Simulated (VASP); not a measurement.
# KPO2F2 (P1) in VASP: notebook

KPO2F2 is run at these levels: PBEsol; tasks: single point.

Program: VASP 6.6.1. These are calculated values, not measurements. Logs are shortened: lines on timing, memory, paths and dates and some standing lists are left out, and cuts for length are marked.

## Step 1: The cell of the first run

The typed cell holds 24 atoms: a = 8.039 Å, b = 6.205 Å, c = 7.635 Å, α = 90.00°, β = 90.00°, γ = 90.00°.

## Step 2: Single point, PBEsol

INCAR reads:

```
SYSTEM = KPO2F2
PREC = Accurate
ENCUT = 520
EDIFF = 1E-7
ISMEAR = -1
SIGMA = 0.05
LREAL = Auto
LASPH = .TRUE.
NELM = 100
ALGO = Normal
ISIF = 2
LWAVE = .FALSE.
LCHARG = .FALSE.
GGA = PS
NBANDS = 98
```

KPOINTS reads:

```
Automatic mesh
0
G
  2 2 2
  0 0 0
```

POSCAR reads:

```
KPO2F2
1.0
    8.0390000000      0.0000000000      0.0000000000
    0.0000000000      6.2050000000      0.0000000000
    0.0000000000      0.0000000000      7.6350000000
K P O F
4 4 8 8
Direct
    0.1274536634      0.2478162772      0.2100720367
    0.3917278268      0.7434971797      0.5802488540
    0.5929966414      0.2667526189      0.3330451866
    0.8324542854      0.7820950846      0.8467845449
    0.0975494464      0.2171474617      0.6879764244
    0.4008707551      0.7759709911      0.1820432220
    0.5972757806      0.2669298952      0.8164898494
    0.8767881577      0.7186140210      0.2888277669
    0.1372434382      0.0139242546      0.7786640472
    0.3918024630      0.9784689766      0.2954813360
    0.6139320811      0.4633521354      0.7044793713
    0.8613011569      0.4980983078      0.2137131631
    0.8708172658      0.9237550363      0.1925081860
    0.6177260853      0.0441418211      0.7426326130
    0.3888045777      0.5654794521      0.2711460380
    0.0844632417      0.4330862208      0.7755468238
    0.9511008832      0.1736825141      0.5501113294
    0.5642244060      0.7852538276      0.0658546169
    0.4373180744      0.2833843674      0.9548002620
    0.0505162334      0.7300402901      0.4082645711
    0.2460629432      0.2435455278      0.5465749836
    0.2670481403      0.7799033038      0.0323510151
    0.7223908446      0.2941337631      0.9761231172
    0.7475183481      0.7218372280      0.4489587426
```

Potentials or basis: VASP PAW PBE potentials, release 64 (K_sv, P, O, F).

The run is started by

```sh
$ cat potpaw_PBE.64/K_sv/POTCAR potpaw_PBE.64/P/POTCAR potpaw_PBE.64/O/POTCAR potpaw_PBE.64/F/POTCAR > POTCAR
$ mpirun -np 1 vasp_std > vasp.out
```

OUTCAR:

```text
SYSTEM = KPO2F2
   PREC = Accurate
   ENCUT = 520
   EDIFF = 1E-7
   ISMEAR = -1
   LREAL = Auto
   LASPH = .TRUE.
   NELM = 100
   ISIF = 2
   GGA = PS

 ion  position               nearest neighbor table
   1  0.127  0.248  0.210-  12 2.64  21 2.74  10 2.78  13 2.88
   2  0.392  0.743  0.580-  15 2.61  10 2.62  11 2.67  14 2.88   6 3.05
   3  0.593  0.267  0.333-  10 2.43  15 2.52  12 2.75
   4  0.832  0.782  0.847-  14 2.50  18 2.73  13 2.80  11 2.86   9 2.89
   5  0.098  0.217  0.688-   9 1.47  16 1.50  17 1.60  21 1.62
   6  0.401  0.776  0.182-  15 1.48  10 1.53  22 1.57  18 1.59   2 3.05
   7  0.597  0.267  0.816-  11 1.49  14 1.50  23 1.59  19 1.67
   8  0.877  0.719  0.289-  13 1.47  12 1.49  24 1.60  20 1.67
   9  0.137  0.014  0.779-   5 1.47   4 2.89
  10  0.392  0.978  0.295-   6 1.53   3 2.43   2 2.62   1 2.78
  11  0.614  0.463  0.704-   7 1.49   2 2.67   4 2.86
  12  0.861  0.498  0.214-   8 1.49   1 2.64   3 2.75
  13  0.871  0.924  0.193-   8 1.47   4 2.80   1 2.88
  14  0.618  0.044  0.743-   7 1.50   4 2.50   2 2.88
  15  0.389  0.565  0.271-   6 1.48   3 2.52   2 2.61
  16  0.084  0.433  0.776-   5 1.50
  17  0.951  0.174  0.550-   5 1.60
  18  0.564  0.785  0.066-   6 1.59   4 2.73
  19  0.437  0.283  0.955-   7 1.67
  20  0.051  0.730  0.408-   8 1.67
  21  0.246  0.244  0.547-   5 1.62   1 2.74
  22  0.267  0.780  0.032-   6 1.57
  23  0.722  0.294  0.976-   7 1.59
  24  0.748  0.722  0.449-   8 1.60

  LATTYP: Found a simple orthorhombic cell.
 ALAT       =     6.2050000000
 B/A-ratio  =     1.2304593070
 C/A-ratio  =     1.2955680902

  Lattice vectors:

 A1 = (   0.0000000000,   6.2050000000,   0.0000000000)
 A2 = (   0.0000000000,   0.0000000000,   7.6350000000)
 A3 = (   8.0390000000,   0.0000000000,   0.0000000000)

Analysis of symmetry for initial positions (statically):
=====================================================================
 Subroutine PRICEL returns:
 Original cell was already a primitive cell.

 Routine SETGRP: Setting up the symmetry group for a
 simple orthorhombic supercell.

 Subroutine GETGRP returns: Found  1 space group operations
 (whereof  1 operations were pure point group operations)
 out of a pool of  8 trial point group operations.

The static configuration has the point symmetry C_1 .

Analysis of symmetry for dynamics (positions and initial velocities):
=====================================================================
 Subroutine PRICEL returns:
 Original cell was already a primitive cell.

 Routine SETGRP: Setting up the symmetry group for a
 simple orthorhombic supercell.

 Subroutine GETGRP returns: Found  1 space group operations
 (whereof  1 operations were pure point group operations)
 out of a pool of  8 trial point group operations.

The dynamic configuration has the point symmetry C_1 .

 Subroutine INISYM returns: Found  1 space group operations
 (whereof  1 operations are pure point group operations),
 and found     1 'primitive' translations

----------------------------------------------------------------------------------------

                                     Primitive cell

  volume of cell :     380.8490

  direct lattice vectors                    reciprocal lattice vectors
     8.039000000  0.000000000  0.000000000     0.124393581  0.000000000  0.000000000
     0.000000000  6.205000000  0.000000000     0.000000000  0.161160355  0.000000000
     0.000000000  0.000000000  7.635000000     0.000000000  0.000000000  0.130975769

  length of vectors
     8.039000000  6.205000000  7.635000000     0.124393581  0.161160355  0.130975769

  position of ions in fractional coordinates (direct lattice)
     0.127453663  0.247816277  0.210072037
     0.391727827  0.743497180  0.580248854
     0.592996641  0.266752619  0.333045187
     0.832454285  0.782095085  0.846784545
     0.097549446  0.217147462  0.687976424
     0.400870755  0.775970991  0.182043222
[... 16 lines left out ...]
     0.722390845  0.294133763  0.976123117
     0.747518348  0.721837228  0.448958743

[... 47 lines left out ...]
   LORBIT       =      0    0 simple, 1 ext, 2 COOP (PROOUT), +10 PAW based schemes
   GGA     = PS    functional components
   LHFCALC =     F    Hartree Fock is set to
   AEXX    =    0.0000 exact exchange contribution
   IVDW    =     0    specifies the selected vdW correction
   LEPSILON=     F    determine dielectric tensor
   LRPA    =     F    only Hartree local field effects (RPA)
 non-spin polarized calculation
  energy-cutoff  :      520.00
  volume of cell :      380.85
 maximum number of plane-waves:     10276
 NGX is ok and might be reduce to    60
   NGX = 29   NGY = 23   NGZ = 29

 number of electron     160.0000012 magnetization

 Free energy of the ion-electron system (eV)
  ---------------------------------------------------
  ext. energy  EPLUGINS =         0.00000000
  ---------------------------------------------------
  free energy    TOTEN  =      -144.09078244 eV

  energy without entropy =     -144.09078244  energy(sigma->0) =     -144.09078244

 E-fermi :   0.3614     XC(G=0):  -8.6345

 val. band max:       -0.8014189969   @ k =   0.5000   0.0000   0.5000
 cond. band min:       3.8947918331   @ k =   0.0000   0.0000   0.0000
 fundamental gap:      4.6962108299
 Fermi energy:         0.3614270375

 k-point     1 :       0.0000    0.0000    0.0000
  band No.  band energies     occupation
      1     -27.9569      2.00000
      2     -27.7362      2.00000
      3     -27.7142      2.00000
      4     -27.5876      2.00000
      5     -25.8977      2.00000
      6     -25.2829      2.00000
[... 84 lines left out ...]
     91       7.9523      0.00000
     92       8.0520      0.00000

 k-point     2 :       0.5000    0.0000    0.0000
  band No.  band energies     occupation
      1     -27.9567      2.00000
      2     -27.7362      2.00000
      3     -27.7143      2.00000
      4     -27.5876      2.00000
      5     -25.8976      2.00000
      6     -25.2828      2.00000
[... 559 lines left out ...]
     91       7.9437      0.00000
     92       8.1075      0.00000

 k-point     8 :       0.5000    0.5000    0.5000
  band No.  band energies     occupation
      1     -27.9563      2.00000
      2     -27.7269      2.00000
      3     -27.7225      2.00000
      4     -27.5871      2.00000
      5     -25.8978      2.00000
      6     -25.2791      2.00000
[... 84 lines left out ...]
     91       7.8593      0.00000
     92       8.0410      0.00000
 [bands above 92 left out]

------------------------ aborting loop because EDIFF is reached ----------------------------------------

  FORCE on cell =-STRESS in cart. coord.  units (eV):
  Direction    XX          YY          ZZ          XY          YZ          ZX
  --------------------------------------------------------------------------------------
  -------------------------------------------------------------------------------------
  Total       -2.8274740     -0.3609732     -0.6194412     -1.1092338     -4.5783118      1.7662847
  in kB      -11.8947783     -1.5185627     -2.6059003     -4.6663876    -19.2603020      7.4305067
  external PRESSURE =      -5.3397471 kB  Pullay stress =       0.0000000 kB

 VOLUME and BASIS-vectors are now :
 -----------------------------------------------------------------------------
  energy-cutoff  :      520.00
  volume of cell :      380.85
      direct lattice vectors                 reciprocal lattice vectors
     8.039000000  0.000000000  0.000000000     0.124393581  0.000000000  0.000000000
     0.000000000  6.205000000  0.000000000     0.000000000  0.161160355  0.000000000
     0.000000000  0.000000000  7.635000000     0.000000000  0.000000000  0.130975769

 POSITION                                       TOTAL-FORCE (eV/Angst)
 -----------------------------------------------------------------------------------
      1.02460      1.53770      1.60390        -0.047965     -0.068248     -0.364220
      3.14910      4.61340      4.43020        -0.333411      0.117377      0.958495
      4.76710      1.65520      2.54280         0.822804      0.150838      0.213104
      6.69210      4.85290      6.46520         0.615932     -0.486752     -0.055562
      0.78420      1.34740      5.25270         0.907681      1.412783      0.520116
      3.22260      4.81490      1.38990        -0.351427      1.414030      0.413935
[... 16 lines left out ...]
      5.80730      1.82510      7.45270         0.191895     -0.280827     -0.489822
      6.00930      4.47900      3.42780         0.261573      0.401137     -0.224951
 -----------------------------------------------------------------------------------
    total drift:                               -0.007436      0.009005      0.016450

  FREE ENERGIE OF THE ION-ELECTRON SYSTEM (eV)
  ---------------------------------------------------
  free  energy   TOTEN  =      -144.0907824446 eV

  energy  without entropy=     -144.0907824445  energy(sigma->0) =     -144.09078244
```

It took 4.5 min on 1 thread of Intel Xeon 6975P-C (Granite Rapids), shared host; peak memory 0.51 GiB.

Results:

```yaml
Free_energy: -144.0908 eV
Pressure: -0.5 GPa
Largest_force: 2.258 eV/Å
Band_gap_on_the_k_mesh: 4.70 eV
```

Forces in eV/Å, atoms in the order of the input:
```
K   -0.048 -0.068 -0.364
K   -0.333  0.117  0.958
K    0.823  0.151  0.213
K    0.616 -0.487 -0.056
P    0.908  1.413  0.520
P   -0.351  1.414  0.414
P   -0.265 -0.193  1.060
P    1.253 -0.674  1.695
O   -0.537 -0.560  0.294
O   -0.187 -1.606 -1.575
O   -0.623 -0.466  0.313
O    0.401  0.662  0.115
O   -0.067  0.458 -0.363
O   -0.810  1.036  0.164
O    0.048 -0.577  0.112
O   -0.546 -0.952 -0.538
F    0.132  0.311  0.124
F   -0.495 -0.031  0.134
F    0.869 -0.204 -1.627
F   -1.369 -0.253 -0.789
F   -0.162  0.167 -0.318
F    0.290  0.222  0.228
F    0.192 -0.281 -0.490
F    0.262  0.401 -0.225
```

Caveat: the k points lie up to 0.51 Å⁻¹ apart; the PAW data sets were made with another functional, which shifts forces and pressure a little.

## Step 3: Single point, PBEsol

INCAR: that of step 2 with these lines changed.

```diff
@@ -8,3 +8,3 @@
 LASPH = .TRUE.
-NELM = 100
+NELM = 60
 ALGO = Normal
```

KPOINTS reads:

```
regular mesh
0
G
  2 2 2
  0 0 0
```

POSCAR reads:

```
KPO2F2
1.0
    8.0390000000      0.0000000000      0.0000000000
    0.0000000000      6.2050000000      0.0000000000
    0.0000000000      0.0000000000      7.6350000000
K P O F
4 4 8 8
Direct
    0.0966538127      0.2326349718      0.2114472823
    0.3864535390      0.7276067687      0.5645448592
    0.5988431397      0.2594842869      0.3110674525
    0.8478542107      0.7814343272      0.8418991487
    0.0990794875      0.2088638195      0.6794629993
    0.3882323672      0.7604673650      0.1549050426
    0.5564000498      0.2567767929      0.8057891290
    0.8732180619      0.7053666398      0.2739358219
    0.1410747605     -0.0083803384      0.7485134250
    0.3947879089      0.9532151491      0.2841388343
    0.5585271800      0.4454311039      0.6819122462
    0.8645727080      0.4672683320      0.2114865750
    0.8636024381      0.8887993554      0.1535297970
    0.6008334370      0.0228203062      0.7658415193
    0.3705187212      0.5462852538      0.2272691552
    0.0516855330      0.4006446414      0.7840471513
    0.9591491479      0.1546817083      0.5242829077
    0.5686279388      0.7695084609      0.0602226588
    0.4181365842      0.2542788074      0.9423182711
    0.0528921508      0.7108622079      0.3691028160
    0.2451921881      0.2474133763      0.5353896529
    0.2577061824      0.8336663981      0.0084479371
    0.6880830949      0.3066075745      0.9527177472
    0.7632416967      0.7382755842      0.4515258677
```

Potentials or basis: VASP PAW PBE potentials, release 64 (K_sv, P, O, F).

The run is started by

```sh
$ cat potpaw_PBE.64/K_sv/POTCAR potpaw_PBE.64/P/POTCAR potpaw_PBE.64/O/POTCAR potpaw_PBE.64/F/POTCAR > POTCAR
$ mpirun -np 1 vasp_std > vasp.out
```

Run time: 5 min. Hardware: 1 thread of Intel Xeon 6975P-C (Granite Rapids), shared host; peak memory 0.52 GiB.

The run converged. Its results:

| Property | Result |
| --- | --- |
| Free energy | -143.0071 eV |
| Pressure | 0.0 GPa |
| Largest force | 5.212 eV/Å |
| Band gap on the k mesh | 4.75 eV (least direct gap 4.78 eV) |

Forces in eV/Å, atoms in the order of the input:
```
K    0.779 -0.558 -0.408
K   -0.530  0.596  0.492
K    0.186 -0.112  0.156
K    0.133 -0.440 -0.591
P   -0.407 -1.486 -1.099
P    1.288  4.977  0.861
P    3.218 -1.949 -0.864
P    1.152 -3.612  0.820
O   -0.417  0.370  0.187
O   -0.424 -1.721 -1.675
O   -0.299 -1.473  0.626
O   -0.942  3.506  1.072
O   -0.062  0.977  0.391
O   -1.223  1.735 -1.145
O   -0.778 -2.225  0.309
O    0.311 -0.192 -0.668
F    0.390  0.801  0.884
F   -1.612 -0.305 -0.192
F   -2.604  0.337  0.531
F   -0.540  0.352  0.026
F   -0.339  0.889  0.450
F    1.129 -1.205  0.775
F    1.130  0.834  0.383
F    0.461 -0.096 -1.321
```

Stress tensor (GPa, compression positive):
```
 1.10  0.79  0.43
 0.79 -1.42 -2.07
 0.43 -2.07  0.46
```

Levels at points of the mesh, in eV from the valence-band top:
```
           k point  band 78  band 79  band 80  band 81  band 82  band 83
(0.00, 0.00, 0.00)    -0.28    -0.13    -0.02     4.75     6.36     6.79
(0.50, 0.00, 0.00)    -0.30    -0.13    -0.02     5.55     5.61     6.73
(0.00, 0.50, 0.00)    -0.27    -0.19    -0.04     5.78     5.91     6.74
(0.50, 0.50, 0.00)    -0.29    -0.20    -0.05     6.05     6.20     6.43
(0.00, 0.00, 0.50)    -0.27    -0.13     0.00     5.52     5.63     6.79
(0.50, 0.00, 0.50)    -0.27    -0.13     0.00     5.95     6.07     6.30
(0.00, 0.50, 0.50)    -0.27    -0.18    -0.04     5.95     6.09     6.73
(0.50, 0.50, 0.50)    -0.27    -0.19    -0.04     6.16     6.29     6.53
```

Caveat: the k points lie up to 0.51 Å⁻¹ apart; the PAW data sets were made with another functional, which shifts forces and pressure a little. A k mesh can miss the band edges.

## Step 4: Single point, PBEsol

INCAR reads:

```
SYSTEM = KPO2F2
  PREC = Accurate
  ENCUT = 520
  EDIFF = 1E-7
  ISMEAR = -1
  SIGMA = 0.05
  LREAL = Auto
  LASPH = .True.
  NELM = 60
  ALGO = Normal
  ISIF = 2
  LWAVE = .False.
  LCHARG = .True.
  GGA = PS
  LELF = .True.
  LVHAR = .True.
  NBANDS = 98
```

KPOINTS reads:

```
regular mesh
0
Gamma
  2 2 2
  0 0 0
```

POSCAR reads:

```
KPO2F2
1.0
    8.0390000000      0.0000000000      0.0000000000
    0.0000000000      6.2050000000      0.0000000000
    0.0000000000      0.0000000000      7.6350000000
K P O F
4 4 8 8
Direct
    0.1072770245      0.1957453666      0.1508578913
    0.3416967284      0.6980660757      0.5908055010
    0.6177385247      0.2609347301      0.2916437459
    0.8871501431      0.7544238517      0.7960576293
    0.1140315960      0.2194842869      0.6586509496
    0.3912053738      0.7069782434      0.1311984283
    0.5478417714      0.2111522965      0.7863654224
    0.9072272671      0.7051248993      0.2775900458
    0.1345192188     -0.0156325544      0.7130713818
    0.3771240204      0.8988879936      0.2535952849
    0.5367956213      0.3868009670      0.6525474787
    0.8873616121      0.4678001612      0.2077013752
    0.8943898495      0.8884609186      0.1579567780
    0.6019654186     -0.0200483481      0.7824361493
    0.3589003607      0.4877195810      0.2011001965
    0.0473068790      0.3928605963      0.7653831041
    0.9759422814      0.1661240935      0.5160052390
    0.5541485259      0.7128122482      0.0391617551
    0.3792884687      0.2253666398      0.8998821218
    0.0617116557      0.6700402901      0.3882907662
    0.2491230253      0.2899113618      0.5077406680
    0.2828585645      0.7447219984     -0.0251342502
    0.6692872248      0.3240290089      0.9210740013
    0.7626694863      0.7218211120      0.4136607728
```

The run is started by

```sh
$ cat potpaw_PBE.64/K_sv/POTCAR potpaw_PBE.64/P/POTCAR potpaw_PBE.64/O/POTCAR potpaw_PBE.64/F/POTCAR > POTCAR
$ mpirun -np 1 vasp_std > vasp.out
```

Run time: 5.2 min. Hardware: 1 thread of Intel Xeon 6975P-C (Granite Rapids), shared host; peak memory 0.51 GiB.

It converged, with:

| Quantity | Value |
| --- | --- |
| Free energy | -142.7917 eV |
| Pressure | 2.5 GPa |
| Largest force | 7.308 eV/Å |
| Band gap on the k mesh | 4.48 eV (least direct gap 4.49 eV) |

Forces in eV/Å, atoms in the order of the input:
```
K    0.562  0.100 -0.156
K    0.233  0.334 -0.117
K   -0.052 -0.325  0.091
K   -0.475 -0.175  0.338
P   -0.609 -4.055 -2.241
P   -1.190  0.636  4.795
P    0.696  0.565  0.764
P   -2.496 -6.069 -3.217
O    1.294  1.918  0.581
O    0.147 -0.628 -0.607
O    0.026 -1.290 -0.658
O   -0.096  3.202  0.430
O    0.621  1.103 -0.138
O   -0.663  0.983 -1.136
O    0.051 -0.238  0.195
O    0.592  1.412  0.939
F   -1.048  0.746 -1.135
F    3.246 -0.065 -1.265
F    0.437 -0.151 -0.325
F    1.695  1.317  1.783
F   -0.822 -0.263  1.553
F   -2.233  0.495 -2.635
F    0.272 -0.203  0.926
F   -0.188  0.650  1.234
```

Stress tensor (GPa, compression positive):
```
 4.98 -0.34  2.23
-0.34 -1.56 -0.44
 2.23 -0.44  4.04
```

Levels at points of the mesh, in eV from the valence-band top:
| k point | band 78 | band 79 | band 80 | band 81 | band 82 | band 83 |
| --- | --- | --- | --- | --- | --- | --- |
| (0.00, 0.00, 0.00) | -0.33 | -0.05 | -0.01 | 4.48 | 5.89 | 6.51 |
| (0.50, 0.00, 0.00) | -0.34 | -0.04 | -0.02 | 5.03 | 5.51 | 6.37 |
| (0.00, 0.50, 0.00) | -0.32 | -0.14 | -0.03 | 5.15 | 5.94 | 6.42 |
| (0.50, 0.50, 0.00) | -0.35 | -0.12 | -0.05 | 5.29 | 6.16 | 6.31 |
| (0.00, 0.00, 0.50) | -0.33 | -0.04 | -0.01 | 4.92 | 5.75 | 6.35 |
| (0.50, 0.00, 0.50) | -0.34 | -0.04 | 0.00 | 5.21 | 5.95 | 6.22 |
| (0.00, 0.50, 0.50) | -0.33 | -0.14 | -0.03 | 5.23 | 6.19 | 6.48 |
| (0.50, 0.50, 0.50) | -0.35 | -0.13 | -0.04 | 5.33 | 6.33 | 6.43 |

Caveat: the k points lie up to 0.51 Å⁻¹ apart; the PAW data sets were made with another functional, which shifts forces and pressure a little. A k mesh can miss the band edges.

## Step 5: Summary

| cell | gap on the mesh (eV) | pressure (GPa) | largest force (eV/Å) |
| --- | --- | --- | --- |
| as given, atomic positions A | 4.70 | -0.5 | 2.26 |
| as given, atomic positions B | 4.75 | 0.0 | 5.21 |
| as given, atomic positions C | 4.48 | 2.5 | 7.31 |

Alike in all rows: task single point; level PBEsol; potentials or basis VASP PAW PBE potentials, release 64 (K_sv, P, O, F); no spin polarisation; k mesh 2 × 2 × 2; cutoff (eV) 520; smearing fermi-dirac 0.05 eV.

Caveats: all runs use coarse meshes; the PAW data sets were made with another functional, which shifts forces and pressure a little.

Absolute energies hang on the potentials; compare differences alone.
